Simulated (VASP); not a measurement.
# CsCdN3O6 (R3) in VASP: single point with LDA

Aim: the single point of CsCdN3O6 with LDA.

All numbers are computed with VASP 6.6.1; they aren't measurements. Logs are shortened: lines on timing, memory, paths and dates and some standing lists are left out, and cuts for length are marked.

### 1 The cell of the first run

It takes space group R3 (No. 146, trigonal). Conventional cell: a = 7.731 Å, b = 7.731 Å, c = 9.417 Å, α = 90.00°, β = 90.00°, γ = 120.00°. Within 4.2 Å of Cs (site symmetry 3) lie 12 O at 3.17 to 3.26 Å and 12 N at 3.80 to 3.98 Å. Cd (site symmetry 3) has 12 O at 2.43 to 3.33 Å and 6 N at 2.47 to 3.01 Å within 3.4 Å. N (site symmetry 1) has 2 O at 1.23 to 1.25 Å within 1.6 Å. Within 1.7 Å of O (site symmetry 1) lie 1 N at 1.25 Å. O (site symmetry 1) has 1 N at 1.23 Å within 1.6 Å.

### 2 Single point, LDA

File INCAR:

```
PREC = Accurate
ENCUT = 520
EDIFF = 1E-7
ISMEAR = 0
SIGMA = 0.01
LREAL = F
LASPH = T
NELM = 60
ALGO = Normal
ISIF = 2
LWAVE = F
LCHARG = F
GGA = CA
NBANDS = 47
LUSENCCL = F
```

File KPOINTS:

```
regular mesh
0
Gamma
  4 4 4
```

File POSCAR:

```
CsCdN3O6
1.0
    3.8652500000      2.2316031280      3.1390000000
   -3.8652500000      2.2316031280      3.1390000000
    0.0000000000     -4.4632062560      3.1390000000
Cs Cd N O
1 1 3 6
Direct
    0.5545364631      0.5545364631      0.5545364631
    0.0212293269      0.0212293269      0.0212293269
    0.0431798126      0.0659136486      0.4719441144
    0.4719441144      0.0431798126      0.0659136486
    0.0659136486      0.4719441144      0.0431798126
    0.8601803821      0.0641800378      0.6086831697
    0.6086831697      0.8601803821      0.0641800378
    0.0641800378      0.6086831697      0.8601803821
    0.2447578273      0.0634107345      0.5728844832
    0.5728844832      0.2447578273      0.0634107345
    0.0634107345      0.5728844832      0.2447578273
```

Potentials or basis: VASP PAW LDA potentials, release 64 (Cs_sv, Cd, N, O).

Run with:

```bash
$ cat potpaw_LDA.64/Cs_sv/POTCAR potpaw_LDA.64/Cd/POTCAR potpaw_LDA.64/N/POTCAR potpaw_LDA.64/O/POTCAR > POTCAR
$ mpirun -np 1 vasp_std > vasp.out
```

OUTCAR:

```text
PREC = Accurate
   ENCUT = 520
   EDIFF = 1E-7
   ISMEAR = 0
   LREAL = F
   LASPH = T
   NELM = 60
   ISIF = 2
   GGA = CA

 ion  position               nearest neighbor table
   1  0.555  0.555  0.555-
   2  0.021  0.021  0.021-   8 2.43   7 2.43   6 2.43   4 2.47   5 2.47   3 2.47  10 2.75  11 2.75
                             9 2.75
   3  0.043  0.066  0.472-   9 1.23   6 1.25   2 2.47
   4  0.472  0.043  0.066-  10 1.23   7 1.25   2 2.47
   5  0.066  0.472  0.043-  11 1.23   8 1.25   2 2.47
   6  0.860  0.064  0.609-   3 1.25   2 2.43
   7  0.609  0.860  0.064-   4 1.25   2 2.43
   8  0.064  0.609  0.860-   5 1.25   2 2.43
   9  0.245  0.063  0.573-   3 1.23   2 2.75
  10  0.573  0.245  0.063-   4 1.23   2 2.75
  11  0.063  0.573  0.245-   5 1.23   2 2.75

  LATTYP: Found a trigonal (rhomboedric) cell.
 ALAT       =     5.4565127218
 COS(alpha) =    -0.0035865427

  Lattice vectors:

 A1 = (   3.8652500000,   2.2316031280,   3.1390000000)
 A2 = (  -3.8652500000,   2.2316031280,   3.1390000000)
 A3 = (   0.0000000000,  -4.4632062560,   3.1390000000)

Analysis of symmetry for initial positions (statically):
=====================================================================
 Subroutine PRICEL returns:
 Original cell was already a primitive cell.

 Routine SETGRP: Setting up the symmetry group for a
 trigonal (rhombohedral) supercell.

 Subroutine GETGRP returns: Found  3 space group operations
 (whereof  3 operations were pure point group operations)
 out of a pool of 12 trial point group operations.

The static configuration has the point symmetry C_3 .

Analysis of symmetry for dynamics (positions and initial velocities):
=====================================================================
 Subroutine PRICEL returns:
 Original cell was already a primitive cell.

 Routine SETGRP: Setting up the symmetry group for a
 trigonal (rhombohedral) supercell.

 Subroutine GETGRP returns: Found  3 space group operations
 (whereof  3 operations were pure point group operations)
 out of a pool of 12 trial point group operations.

The dynamic configuration has the point symmetry C_3 .

 Subroutine INISYM returns: Found  3 space group operations
 (whereof  3 operations are pure point group operations),
 and found     1 'primitive' translations

----------------------------------------------------------------------------------------

                                     Primitive cell

  volume of cell :     162.4565

  direct lattice vectors                    reciprocal lattice vectors
     3.865250000  2.231603128  3.139000000     0.129357739  0.074684725  0.106190931
    -3.865250000  2.231603128  3.139000000    -0.129357739  0.074684725  0.106190931
     0.000000000 -4.463206256  3.139000000     0.000000000 -0.149369451  0.106190931

  length of vectors
     5.456512722  5.456512722  5.456512722     0.183269601  0.183269601  0.183269601

  position of ions in fractional coordinates (direct lattice)
     0.554536463  0.554536463  0.554536463
     0.021229327  0.021229327  0.021229327
     0.043179813  0.065913649  0.471944114
     0.471944114  0.043179813  0.065913649
     0.065913649  0.471944114  0.043179813
     0.860180382  0.064180038  0.608683170
     0.608683170  0.860180382  0.064180038
     0.064180038  0.608683170  0.860180382
     0.244757827  0.063410735  0.572884483
     0.572884483  0.244757827  0.063410735
     0.063410735  0.572884483  0.244757827

  ion indices of the primitive-cell ions
   primitive index   ion index
                 1           1
                 2           2
                 3           3
                 4           4
                 5           5
                 6           6
                 7           7
                 8           8
                 9           9
                10          10
                11          11

----------------------------------------------------------------------------------------

 KPOINTS: regular mesh

Automatic generation of k-mesh.
 Grid dimensions read from file:
 generate k-points for:    4    4    4

 Generating k-lattice:

  Cartesian coordinates                     Fractional coordinates (reciprocal lattice)
     0.032339435  0.018671181  0.026547733     0.250000000  0.000000000 -0.000000000
    -0.032339435  0.018671181  0.026547733     0.000000000  0.250000000 -0.000000000
     0.000000000 -0.037342363  0.026547733    -0.000000000 -0.000000000  0.250000000

  Length of vectors
     0.045817400  0.045817400  0.045817400

  Shift w.r.t. Gamma in fractional coordinates (k-lattice)
     0.000000000  0.000000000  0.000000000

 Subroutine IBZKPT returns following result:
 ===========================================

 Found     14 irreducible k-points:

 Following reciprocal coordinates:
            Coordinates               Weight
  0.000000  0.000000  0.000000      1.000000
  0.250000  0.000000  0.000000      6.000000
  0.500000  0.000000  0.000000      3.000000
  0.250000  0.250000  0.000000      6.000000
  0.500000  0.250000  0.000000      6.000000
  0.500000  0.000000 -0.250000      6.000000
 -0.250000  0.250000  0.000000      6.000000
  0.500000  0.500000  0.000000      3.000000
  0.250000  0.250000  0.250000      2.000000
  0.500000  0.250000  0.250000      6.000000
 -0.250000  0.250000  0.250000      6.000000
  0.500000  0.500000  0.250000      6.000000
 -0.250000  0.500000  0.250000      6.000000
  0.500000  0.500000  0.500000      1.000000
   k-points           NKPTS =     14   k-points in BZ     NKDIM =     14   number of bands    NBANDS=     47
   number of dos      NEDOS =    301   number of ions     NIONS =     11
   total plane-waves  NPLWV =  74088
   dimension x,y,z NGX =    42 NGY =   42 NGZ =   42
   dimension x,y,z NGXF=    84 NGYF=   84 NGZF=   84
   ions per type =               1   1   3   6
   NGX,Y,Z   is equivalent  to a cutoff of  12.80, 12.80, 12.80 a.u.
   NGXF,Y,Z  is equivalent  to a cutoff of  25.59, 25.59, 25.59 a.u.
 SYSTEM =  unknown system
   PREC   = accura    normal or accurate (medium, high low for compatibility)
   ISTART =      0    job   : 0-new  1-cont  2-samecut
   ICHARG =      2    charge: 1-file 2-atom 10-const
   ISPIN  =      1    spin polarized calculation?
   LNONCOLLINEAR =      F non collinear calculations
   LSORBIT =      F    spin-orbit coupling
   LASPH  =      T    aspherical Exc in radial PAW
   ENCUT  =  520.0 eV  38.22 Ry    6.18 a.u.  10.15 10.15 10.15*2*pi/ulx,y,z
   NELM   =     60;   NELMIN=  2; NELMDL= -5     # of ELM steps
   EDIFF  = 0.1E-06   stopping-criterion for ELM
   LREAL  =      F    real-space projection
   EDIFFG = 0.1E-05   stopping-criterion for IOM
   NSW    =      0    number of steps for IOM
   IBRION =     -1    ionic relax: 0-MD 1-quasi-New 2-CG
   NFREE  =      0    steps in history (QN), initial steepest desc. (CG)
   ISIF   =      2    stress and relaxation
   ISYM   =      2    0-nonsym 1-usesym 2-fastsym
   POTIM  = 0.5000    time-step for ionic-motion
   TEBEG  =    0.0;   TEEND  =   0.0 temperature during run
   PSTRESS=    0.0 pullay stress
   NELECT =      72.0000    total number of electrons
   NUPDOWN=      -1.0000    fix difference up-down
   EMIN   =  10.00;   EMAX   =-10.00  energy-range for DOS
   EFERMI =   0.00;   METHOD = LEGACY
   ISMEAR =     0;   SIGMA  =   0.01  broadening in eV -4-tet -1-fermi 0-gaus
   EFERMI_NEDOS =   21; number of points for ismear=-14 and -15
   IALGO  =     38    algorithm
   IMIX   =      4    mixing-type and parameters
     AMIX     =   0.40;   BMIX     =  1.00
     AMIX_MAG =   1.60;   BMIX_MAG =  1.00
  volume/ion in A,a.u.               =      14.77        99.66
  Fermi-wavevector in a.u.,A,eV,Ry     =   1.248169  2.358697 21.196858  1.557925
  Thomas-Fermi vector in A             =   2.382268
   LORBIT       =      0    0 simple, 1 ext, 2 COOP (PROOUT), +10 PAW based schemes
   GGA     = CA    functional components
   LHFCALC =     F    Hartree Fock is set to
   AEXX    =    0.0000 exact exchange contribution
   IVDW    =     0    specifies the selected vdW correction
   LEPSILON=     F    determine dielectric tensor
   LRPA    =     F    only Hartree local field effects (RPA)
 non-spin polarized calculation
 Gauss-broadening in eV      SIGMA  =   0.01
  energy-cutoff  :      520.00
  volume of cell :      162.46
 maximum number of plane-waves:      4397
 NGX is ok and might be reduce to    42
   NGX = 21   NGY = 21   NGZ = 21

 number of electron      72.0000011 magnetization

 Free energy of the ion-electron system (eV)
  ---------------------------------------------------
  ext. energy  EPLUGINS =         0.00000000
  ---------------------------------------------------
  free energy    TOTEN  =       -70.99171167 eV

  energy without entropy =      -70.99171167  energy(sigma->0) =      -70.99171167

 E-fermi :   0.6186     XC(G=0):  -9.8083

 val. band max:        0.5756414339   @ k =   0.0000   0.0000   0.0000
 cond. band min:       2.8404281679   @ k =   0.5000   0.5000   0.0000
 fundamental gap:      2.2647867340
 Fermi energy:         0.6185645310

 k-point     1 :       0.0000    0.0000    0.0000
  band No.  band energies     occupation
      1     -24.5949      2.00000
      2     -24.4643      2.00000
      3     -24.4643      2.00000
      4     -19.8810      2.00000
      5     -19.8515      2.00000
      6     -19.8515      2.00000
[... 39 lines left out ...]
     46       8.8377      0.00000
     47       8.9960      0.00000

 k-point     2 :       0.2500    0.0000    0.0000
  band No.  band energies     occupation
      1     -24.5767      2.00000
      2     -24.4790      2.00000
      3     -24.4633      2.00000
      4     -19.8890      2.00000
      5     -19.8619      2.00000
      6     -19.8542      2.00000
[... 39 lines left out ...]
     46       8.7518      0.00000
     47       8.9264      0.00000

 k-point     3 :       0.5000    0.0000    0.0000
  band No.  band energies     occupation
      1     -24.5485      2.00000
      2     -24.5035      2.00000
      3     -24.4623      2.00000
      4     -19.9043      2.00000
      5     -19.8626      2.00000
      6     -19.8584      2.00000
[... 39 lines left out ...]
     46       8.8638      0.00000
     47       8.8763      0.00000

 k-point     4 :       0.2500    0.2500    0.0000
  band No.  band energies     occupation
      1     -24.5621      2.00000
      2     -24.4800      2.00000
      3     -24.4721      2.00000
      4     -19.8986      2.00000
      5     -19.8635      2.00000
      6     -19.8585      2.00000
[... 439 lines left out ...]
     46       9.2852      0.00000
     47       9.3637      0.00000

 k-point    13 :      -0.2500    0.5000    0.2500
  band No.  band energies     occupation
      1     -24.5214      2.00000
      2     -24.5020      2.00000
      3     -24.4815      2.00000
      4     -19.8967      2.00000
      5     -19.8740      2.00000
      6     -19.8688      2.00000
[... 39 lines left out ...]
     46       8.7088      0.00000
     47       9.0876      0.00000

 k-point    14 :       0.5000    0.5000    0.5000
  band No.  band energies     occupation
      1     -24.5092      2.00000
      2     -24.4928      2.00000
      3     -24.4928      2.00000
      4     -19.8838      2.00000
      5     -19.8789      2.00000
      6     -19.8789      2.00000
[... 39 lines left out ...]
     46       9.5119      0.00000
     47       9.5119      0.00000

------------------------ aborting loop because EDIFF is reached ----------------------------------------

  FORCE on cell =-STRESS in cart. coord.  units (eV):
  Direction    XX          YY          ZZ          XY          YZ          ZX
  --------------------------------------------------------------------------------------
  -------------------------------------------------------------------------------------
  Total       -0.9855091     -0.9855091     -1.0604009      0.0000009      0.0000000      0.0000000
  in kB       -9.7192801     -9.7192801    -10.4578774      0.0000092      0.0000000      0.0000000
  external PRESSURE =      -9.9654792 kB  Pullay stress =       0.0000000 kB

 VOLUME and BASIS-vectors are now :
 -----------------------------------------------------------------------------
  energy-cutoff  :      520.00
  volume of cell :      162.46
      direct lattice vectors                 reciprocal lattice vectors
     3.865250000  2.231603128  3.139000000     0.129357739  0.074684725  0.106190931
    -3.865250000  2.231603128  3.139000000    -0.129357739  0.074684725  0.106190931
     0.000000000 -4.463206256  3.139000000     0.000000000 -0.149369451  0.106190931

 POSITION                                       TOTAL-FORCE (eV/Angst)
 -----------------------------------------------------------------------------------
      0.00000      0.00000      5.22207        -0.000000     -0.000000      0.003982
      0.00000      0.00000      0.19992        -0.000000     -0.000000      0.033102
     -0.08787     -1.86293      1.82388        -0.145363      0.506394     -0.490144
      1.65728      0.85537      1.82388        -0.365869     -0.379086     -0.490144
     -1.56941      1.00756      1.82388         0.511232     -0.127309     -0.490144
      3.07674     -0.65387      4.81222        -0.416500     -0.529217     -0.139961
     -0.97210      2.99147      4.81222         0.666565     -0.096091     -0.139961
     -2.10464     -2.33760      4.81222        -0.250065      0.625308     -0.139961
      0.70095     -1.86919      2.76563         0.553709      0.055780      0.617743
      1.26829      1.54164      2.76563        -0.325161      0.451636      0.617743
     -1.96924      0.32755      2.76563        -0.228547     -0.507416      0.617743
 -----------------------------------------------------------------------------------
    total drift:                                0.000000     -0.000003     -0.001741

  FREE ENERGIE OF THE ION-ELECTRON SYSTEM (eV)
  ---------------------------------------------------
  free  energy   TOTEN  =       -70.9917116654 eV

  energy  without entropy=      -70.9917116654  energy(sigma->0) =      -70.99171167
```

Wall time 21 s (1 × NVIDIA H100 80GB with 1 thread of AMD EPYC 7R13 (Zen 3), shared host); peak memory 1.3 GiB.

Results:

- Free energy: -70.9917 eV
- Pressure: -1.0 GPa
- Largest force: 0.831 eV/Å
- Band gap on the k mesh: 2.26 eV (least direct gap 2.28 eV)

Forces in eV/Å, atoms in the order of the input:
```
Cs   0.000  0.000  0.004
Cd   0.000  0.000  0.033
N   -0.145  0.506 -0.490
N   -0.366 -0.379 -0.490
N    0.511 -0.127 -0.490
O   -0.416 -0.529 -0.140
O    0.667 -0.096 -0.140
O   -0.250  0.625 -0.140
O    0.554  0.056  0.618
O   -0.325  0.452  0.618
O   -0.229 -0.507  0.618
```

Levels at points of the mesh, in eV from the valence-band top:
```
           k point  band 32  band 33  band 34  band 35  band 36  band 37  band 38  band 39  band 40  band 41
(0.00, 0.00, 0.00)    -1.57    -1.54    -1.54     0.00     0.00     2.48     2.48     2.54     4.92     6.06
(0.50, 0.00, 0.00)    -1.83    -1.65    -1.58    -1.14    -0.01     2.27     2.37     2.42     4.53     6.44
(0.50, 0.50, 0.00)    -1.74    -1.67    -1.26    -1.10    -0.87     2.26     2.30     2.46     4.06     6.77
(0.50, 0.50, 0.50)    -1.99    -1.99    -0.97    -0.97    -0.75     2.30     2.45     2.45     3.41     6.82
```

Caveat: the standard files for N, O and F lose accuracy on very short bonds; spin-orbit coupling is left out, which moves the levels of the heavy elements. A k mesh can miss the band edges.
